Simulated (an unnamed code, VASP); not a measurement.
# HfS2: VASP beside the unnamed code

One calculation is typed for both programs; each brings its own data sets. How far apart do they land? The cell is taken from a series of runs on this material, whose earlier steps may have relaxed, scaled, displaced or heated it; both programs get it as it stands.

Calculated with the unnamed code; plane waves, with VASP 6.6.1 beside it; PBE.

### 1. The structure

Symmetry: P-3m1, No. 164, trigonal system. The conventional cell has a = 3.653 Å, b = 3.653 Å, c = 6.965 Å, α = 90.00°, β = 90.00°, γ = 120.00°. Nearest to Hf lie 6 S at 2.56 Å. Nearest to S lie 3 Hf at 2.56 Å. Farther neighbours and most contacts between anions are not listed.

### 2. The unnamed code: zone-centre phonons, PBE

The unnamed code runs on its PAW soft_1 files.

Second derivatives magnify differences that forces hide, and they need a tight electronic threshold.

Contents of input.yaml:

```yaml
crystal:
  lattice:
    - [3.6525515668, 0.0, 0.0]
    - [-1.8262757834, 3.1632024454, 0.0]
    - [0.0, 0.0, 6.9649065103]
  atoms:
    - { symbol: Hf, position: [0.0, 0.0, 0.0] }
    - { symbol: S, position: [0.6666666667, 0.3333333333, 0.7923400722] }
    - { symbol: S, position: [0.3333333333, 0.6666666667, 0.2076599278] }
kpoints:
  mp_grid: { grid: [9, 9, 4] }
hamiltonian:
  xc: pbe
  pseudopotentials: { kind: paw, paw: { folder: soft_1 } }
scf:
  occupations: { method: fixed }
output:
  eigenvalues: true
phonons:
  method: dfpt
  dielectric: true
  rigid_motions: translations
```

The run is started by

```
dft run input.yaml --threads 4 --pin off --max-ram 8192MiB --backend cpu --events-out ev --progress --plain --runs-dir out
```

Numbers of over 12 decimals in the logs are rounded to 6 here.

The log of the run:

```text
Engine: dft, x86_64-unknown-linux-gnu
Pseudopotentials: kind: paw
Pseudopotential: Hf, paw, valence charge 26, recommended cutoff 420 eV (normal), soft_1/Hf.paw
Pseudopotential: S, paw, valence charge 6, recommended cutoff 420 eV (normal), soft_1/S.paw
Functional definition: PBE
  parameter kappa = 0.804
  parameter beta = 0.066725
  exchange = pbe_x(kappa = kappa, mu = beta*pi^2/3)
  correlation = pbe_c(beta = beta)
Crystal: 3 atoms, lattice volume = 80.471 Å³
Basis set: ecut = 420 eV, 1535 PW (Γ), exchange–correlation on 50×50×96 points (8 copies of the dense FFT grid, shifted against one another)
Bands: 23, of which v1, the nominal top of the filled ones, is band 19 counted from 1 (18 counted from 0)
Symmetry: 12 space group operations
k-points: 95 of 324 (irreducible under 2 space group operations, time reversal used)
Non-local potential: Hf, projectors of the file, l = 0: 3, l = 1: 2, l = 2: 2, l = 3: 3
Non-local potential: S, projectors of the file, l = 0: 2, l = 1: 2, l = 2: 1
PAW form: soft (Blöchl's): semilocal exchange-correlation on the pseudo side does not see the compensation charge
PAW one-centre angular grid: Hf, 590 points (default); XC on 64 Gauss nodes
PAW one-centre angular grid: S, 110 points (default); XC on 64 Gauss nodes
Initial density: superposition of atomic densities (chi_scale 0.1, normalization cell, long waves kept (reshape's long-wave potential 0.19 eV rms))
Initial wavefunctions: pseudopotential atomic-orbital guess
Functional: x = pbe(κ = 0.804, μ = 0.219515), c = pbe(β = 0.066725)
SCF iter   1: F=—  HF=-17532.524344 eV  |F-HF|=—  |Δ(HF+E_count)|=         —  Δρ=5.33e-2  dr2=6.72e0  ethr=3.10e-3  ⟨swp⟩=5.3  Hψ=8885  notcnv=0  defer=149
preconditioner: auto → Resta (q_TF=auto, 2.408 Å⁻¹)  ε∞=4.4  [insulator: Δε(μ)=0.905 eV  Ē_g=12.318 eV  n_scr=22 (ndim 8)  ℏωp=22.7 eV  f_vac=0.199  ε∞_Penn≈4.4]
SCF iter   2: F=—  HF=-17531.232908 eV  |F-HF|=—  |Δ(HF+E_count)|=    1.29e0  Δρ=2.13e-2  dr2=5.67e-1  ethr=3.10e-3  ⟨swp⟩=3.5  Hψ=5663  notcnv=0  defer=164
SCF iter   3: F=—  HF=-17531.078362 eV  |F-HF|=—  |Δ(HF+E_count)|=   1.55e-1  Δρ=1.08e-2  dr2=1.41e-1  ethr=1.49e-3  ⟨swp⟩=2.0  Hψ=3813  notcnv=0  defer=176
SCF iter   4: F=—  HF=-17531.053437 eV  |F-HF|=—  |Δ(HF+E_count)|=   2.49e-2  Δρ=4.83e-3  dr2=2.23e-2  ethr=3.70e-4  ⟨swp⟩=2.0  Hψ=4190  notcnv=0  defer=180
SCF iter   5: F=—  HF=-17531.053279 eV  |F-HF|=—  |Δ(HF+E_count)|=   1.58e-4  Δρ=1.68e-3  dr2=3.72e-3  ethr=5.86e-5  ⟨swp⟩=2.0  Hψ=3779  notcnv=0  defer=185
SCF iter   6: F=—  HF=-17531.054848 eV  |F-HF|=—  |Δ(HF+E_count)|=   1.57e-3  Δρ=4.85e-4  dr2=3.21e-4  ethr=9.79e-6  ⟨swp⟩=2.1  Hψ=3755  notcnv=0  defer=185
SCF iter   7: F=—  HF=-17531.055313 eV  |F-HF|=—  |Δ(HF+E_count)|=   4.65e-4  Δρ=1.09e-4  dr2=2.23e-5  ethr=8.44e-7  ⟨swp⟩=2.0  Hψ=4127  notcnv=0  defer=172
SCF iter   8: F=—  HF=-17531.055351 eV  |F-HF|=—  |Δ(HF+E_count)|=   3.84e-5  Δρ=3.07e-5  dr2=1.03e-6  ethr=5.87e-8  ⟨swp⟩=2.2  Hψ=3630  notcnv=0  defer=135
SCF iter   9: F=—  HF=-17531.055351 eV  |F-HF|=—  |Δ(HF+E_count)|=   3.18e-7  Δρ=9.28e-6  dr2=8.98e-8  ethr=2.71e-9  ⟨swp⟩=2.1  Hψ=3979  notcnv=0  defer=32
SCF iter  10: F=—  HF=-17531.055352 eV  |F-HF|=—  |Δ(HF+E_count)|=   2.02e-7  Δρ=2.55e-6  dr2=1.07e-8  ethr=2.36e-10  ⟨swp⟩=2.1  Hψ=3626  notcnv=0  defer=32
SCF iter  11: F=—  HF=-17531.055352 eV  |F-HF|=—  |Δ(HF+E_count)|=   8.78e-9  Δρ=1.09e-6  dr2=1.60e-9  ethr=2.81e-11  ⟨swp⟩=2.0  Hψ=3610  notcnv=0  defer=32
SCF iter  12: F=-17531.055352 eV  HF=-17531.055352 eV  |F-HF|=3.64e-12  |Δ(HF+E_count)|=  7.71e-10  Δρ=2.73e-7  dr2=6.94e-11  ethr=1.00e-12  ⟨swp⟩=11.1  Hψ=16708  notcnv=0
SCF 1 converged in 12 iterations: F = -17531.055352 eV  dr2 = 6.94e-11
  greatest PAW one-centre occupation: 0.999 electrons in one spin orbital (limit 2), on the Hf atom at site 0 (counted from 0), in its partial waves of l = 0
NSCF: frozen V_eff on 4 k-points
DFPT response loops at Γ: preconditioner auto → none (the input reference at scf.mixing.eps_inf says where Resta's filter doesn't serve); β = 0.50; Broyden in place of MSR1
── the response to a field inside a basis, on 12×12×6 k-points: an SCF that follows is theirs, and a resumed run solves both again ──
Bands: 20, of which v1, the nominal top of the filled ones, is band 19 counted from 1 (18 counted from 0)
k-points: 234 of 864 (irreducible under 4 space group operations)
Initial density: handed on by an earlier stage of this run
Initial wavefunctions: pseudopotential atomic-orbital guess (no wavefunctions were taken with the density)
Eigensolver: Dense (234 Hₖ)
SCF iter   1: F=—  HF=-17531.051512 eV  |F-HF|=—  |Δ(HF+E_count)|=         —  Δρ=1.13e-4  dr2=3.62e-6  ethr=1.00e-1
preconditioner: auto → Resta (q_TF=auto, 2.408 Å⁻¹)  ε∞=6.1  [insulator: Δε(μ)=1.326 eV  Ē_g=10.052 eV  n_scr=22 (ndim 8)  ℏωp=22.7 eV  f_vac=0.228  ε∞_Penn≈6.1]
SCF iter   2: F=—  HF=-17531.051512 eV  |F-HF|=—  |Δ(HF+E_count)|=   6.68e-7  Δρ=6.87e-5  dr2=1.77e-6  ethr=9.54e-9
SCF iter   3: F=—  HF=-17531.051512 eV  |F-HF|=—  |Δ(HF+E_count)|=   3.62e-7  Δρ=3.28e-5  dr2=2.13e-7  ethr=4.66e-9
SCF iter   4: F=-17531.051512 eV  HF=-17531.051512 eV  |F-HF|=1.52e-8  |Δ(HF+E_count)|=   1.94e-7  Δρ=8.17e-6  dr2=1.75e-8  ethr=5.60e-10
SCF 1 converged in 4 iterations: F = -17531.051512 eV  dr2 = 1.75e-8
DFPT response loops at Γ: mixed as the last ones told, above
WARN: field response: ε∞ stands inside a basis, on 12×12×6 points; the force constants stand on the 9×9×4 k-mesh, whose period is 13.48 times the interband length at k = (0.0000, 0.0000, -0.5000), direct gap 2.079 eV, under 14: take them and everything formed from them as unconverged, and compare with a denser kpoints.mp_grid
SCF converged after 12 iterations
Free energy (F): -17531.055352 eV
Harris-Foulkes:  -17531.055352 eV  (|F-HF|=3.64e-12)
Internal energy: -17531.055352 eV  (E = F + TS)
E sigma→0 (E₀):  -17531.055352 eV
Fermi energy:    5.870112 eV
--- Per-component energies (eV) ---
  E_band       = -325.420953
  E_kinetic    = 614.904329
  E_local      = -11035.629415  (includes V_loc(G=0)·N_el)
  E_nonlocal   = 129.905626
  E_hartree    = 5231.338594
  E_xc         = -443.428173
  E_vxc        = -418.899418  (∫ρ·V_xc dr)
  E_paw        = -8914.580874  (= ΣΔE_a)
  E_vpaw       = -78.380115  (= ΣTr[D̂ρ^β])
  E_aug_tail   = 0.000079  (compensation charges beyond the density's cutoff)
  E_ewald      = -3113.565517
  E_smearing   = -0.000000  (= −TS)
  E_closure    = 0.000000  (closes the sum)
  Σ components = -17531.055352   (vs F -17531.055352, Δ=0.00e0)
--- Band table (eV; the first three rows and the last of 95) ---
  k-point 0: bands = [... 15 lower, 3.2647, 5.3591, 5.8701, 5.8701, 7.9398, 7.9398, 8.5849, 11.0577]
  k-point 1: bands = [... 15 lower, 3.2664, 5.0453, 5.8634, 5.8634, 7.9375, 7.9375, 8.7017, 11.5501]
  k-point 2: bands = [... 15 lower, 3.2682, 4.7404, 5.8567, 5.8567, 7.9352, 7.9352, 8.7843, 11.5971]
  k-point 94: bands = [... 15 lower, 3.3980, 3.7553, 3.8828, 4.9155, 8.4520, 8.7125, 10.0041, 11.1403]
--- Phonons (Γ-DFPT): 4 representative perturbations + reference, on 95 of 324 k-points (Σ response iterations 16) ---
  k mesh reduced under 2 symmetry operations, with k and −k counted as one. Each operation leaves every solved perturbation unchanged. A smaller set is not considered because the run solves the response to a homogeneous field
  ASR residual: 4.978e-5 → 0.000e0 eV/Å²; symmetrization residual: 8.472e-5 eV/Å²
  ASR residual per site (eV/Å²): 4.98e-5 2.67e-5 2.67e-5
  Γ frequencies (cm⁻¹): 0.00 0.00 0.00 141.05 141.05 249.89 249.89 301.97 314.10
  ε∞ (high-frequency dielectric tensor):
        8.541844    -0.000000     0.000000
       -0.000000     8.541844     0.000000
        0.000000     0.000000     3.123782
  ε⁰ (static dielectric tensor: ions relaxed, cell fixed):
       37.866535    -0.000000     0.000000
       -0.000000    37.866535     0.000000
        0.000000     0.000000     3.355025
  ε⁰ − ε∞ (ionic part):
       29.324691    -0.000000     0.000000
       -0.000000    29.324691     0.000000
        0.000000     0.000000     0.231243
  softest optical mode at Γ: 141.05 cm⁻¹; the repairs (sum rule, projections) moved no ω² at Γ by more than (2.59 cm⁻¹)²
  Born effective charges Z* (e; rows j = field, columns β = displacement):
    site 0:
         6.70876   -0.00000   -0.00000
        -0.00000    6.70876    0.00000
        -0.00000    0.00000    1.27543
    site 1:
        -3.35438    0.00000    0.00000
         0.00000   -3.35438   -0.00000
        -0.00000   -0.00000   -0.63772
    site 2:
        -3.35438    0.00000    0.00000
         0.00000   -3.35438   -0.00000
         0.00000   -0.00000   -0.63772
  Z* charge neutrality: 2.332e-3 e pre-enforcement
  solved inside a basis spanned on kpoints, on 12×12×6 k-points, its susceptibility summed on 16×16×8: ε∞ is read to err by 3.2e-2, Z* by 4.4e-2 e (field_mesh: kpoints solves on kpoints); Z* is corrected for what the basis lacks
  optical modes at Γ without the LO–TO term, one row a degenerate level:
      ω (cm⁻¹)  modes    IR ((D/Å)²/amu)
        141.05      2            44.0231
        249.89      2             0.0000
        301.97      1             0.7956
        314.10      1             0.0000
  optical modes at Γ + LO–TO along q̂ = [1.0000, 0.0000, 0.0000]:
      ω (cm⁻¹)  modes    IR ((D/Å)²/amu)
        141.05      1            22.0116
        249.89      2             0.0000
[...]
optical modes at Γ + LO–TO along q̂ = [0.0000, 1.0000, 0.0000]:
      ω (cm⁻¹)  modes    IR ((D/Å)²/amu)
[...]
249.89      2             0.0000
        296.98      1            22.0116
        301.97      1             0.7956
        314.10      1             0.0000
  optical modes at Γ + LO–TO along q̂ = [0.0000, 0.0000, 1.0000]:
      ω (cm⁻¹)  modes    IR ((D/Å)²/amu)
        141.05      2            44.0231
        249.89      2             0.0000
        312.95      1             0.7956
        314.10      1             0.0000
```

Wall time 2.3 min (4 threads of AMD EPYC (Zen 3), shared host); peak memory 1.4 GiB.

In the SCF lines HF is the Harris–Foulkes energy and dr2 the Hartree energy of the density residual, in eV; the loop may stop once dr2 is under the threshold and the program's other checks hold. Hψ counts applications of the Hamiltonian.

[end of part 1 of 3]

[Lines on the potential files, build, host, timing and source positions are cut from VASP's logs without a mark.]

[Logs are printed without paths, hosts, clocks, repeated set-up lines and the standing remarks that a program may print on its own settings, such as how far it seeks lower states.]

[Hosts, paths, dates, database ids (printed as entryN), source tags and the programs' standing remarks are cut or masked in the printed files.]

[VASP runs that did not converge can be left out without a line of their own.]
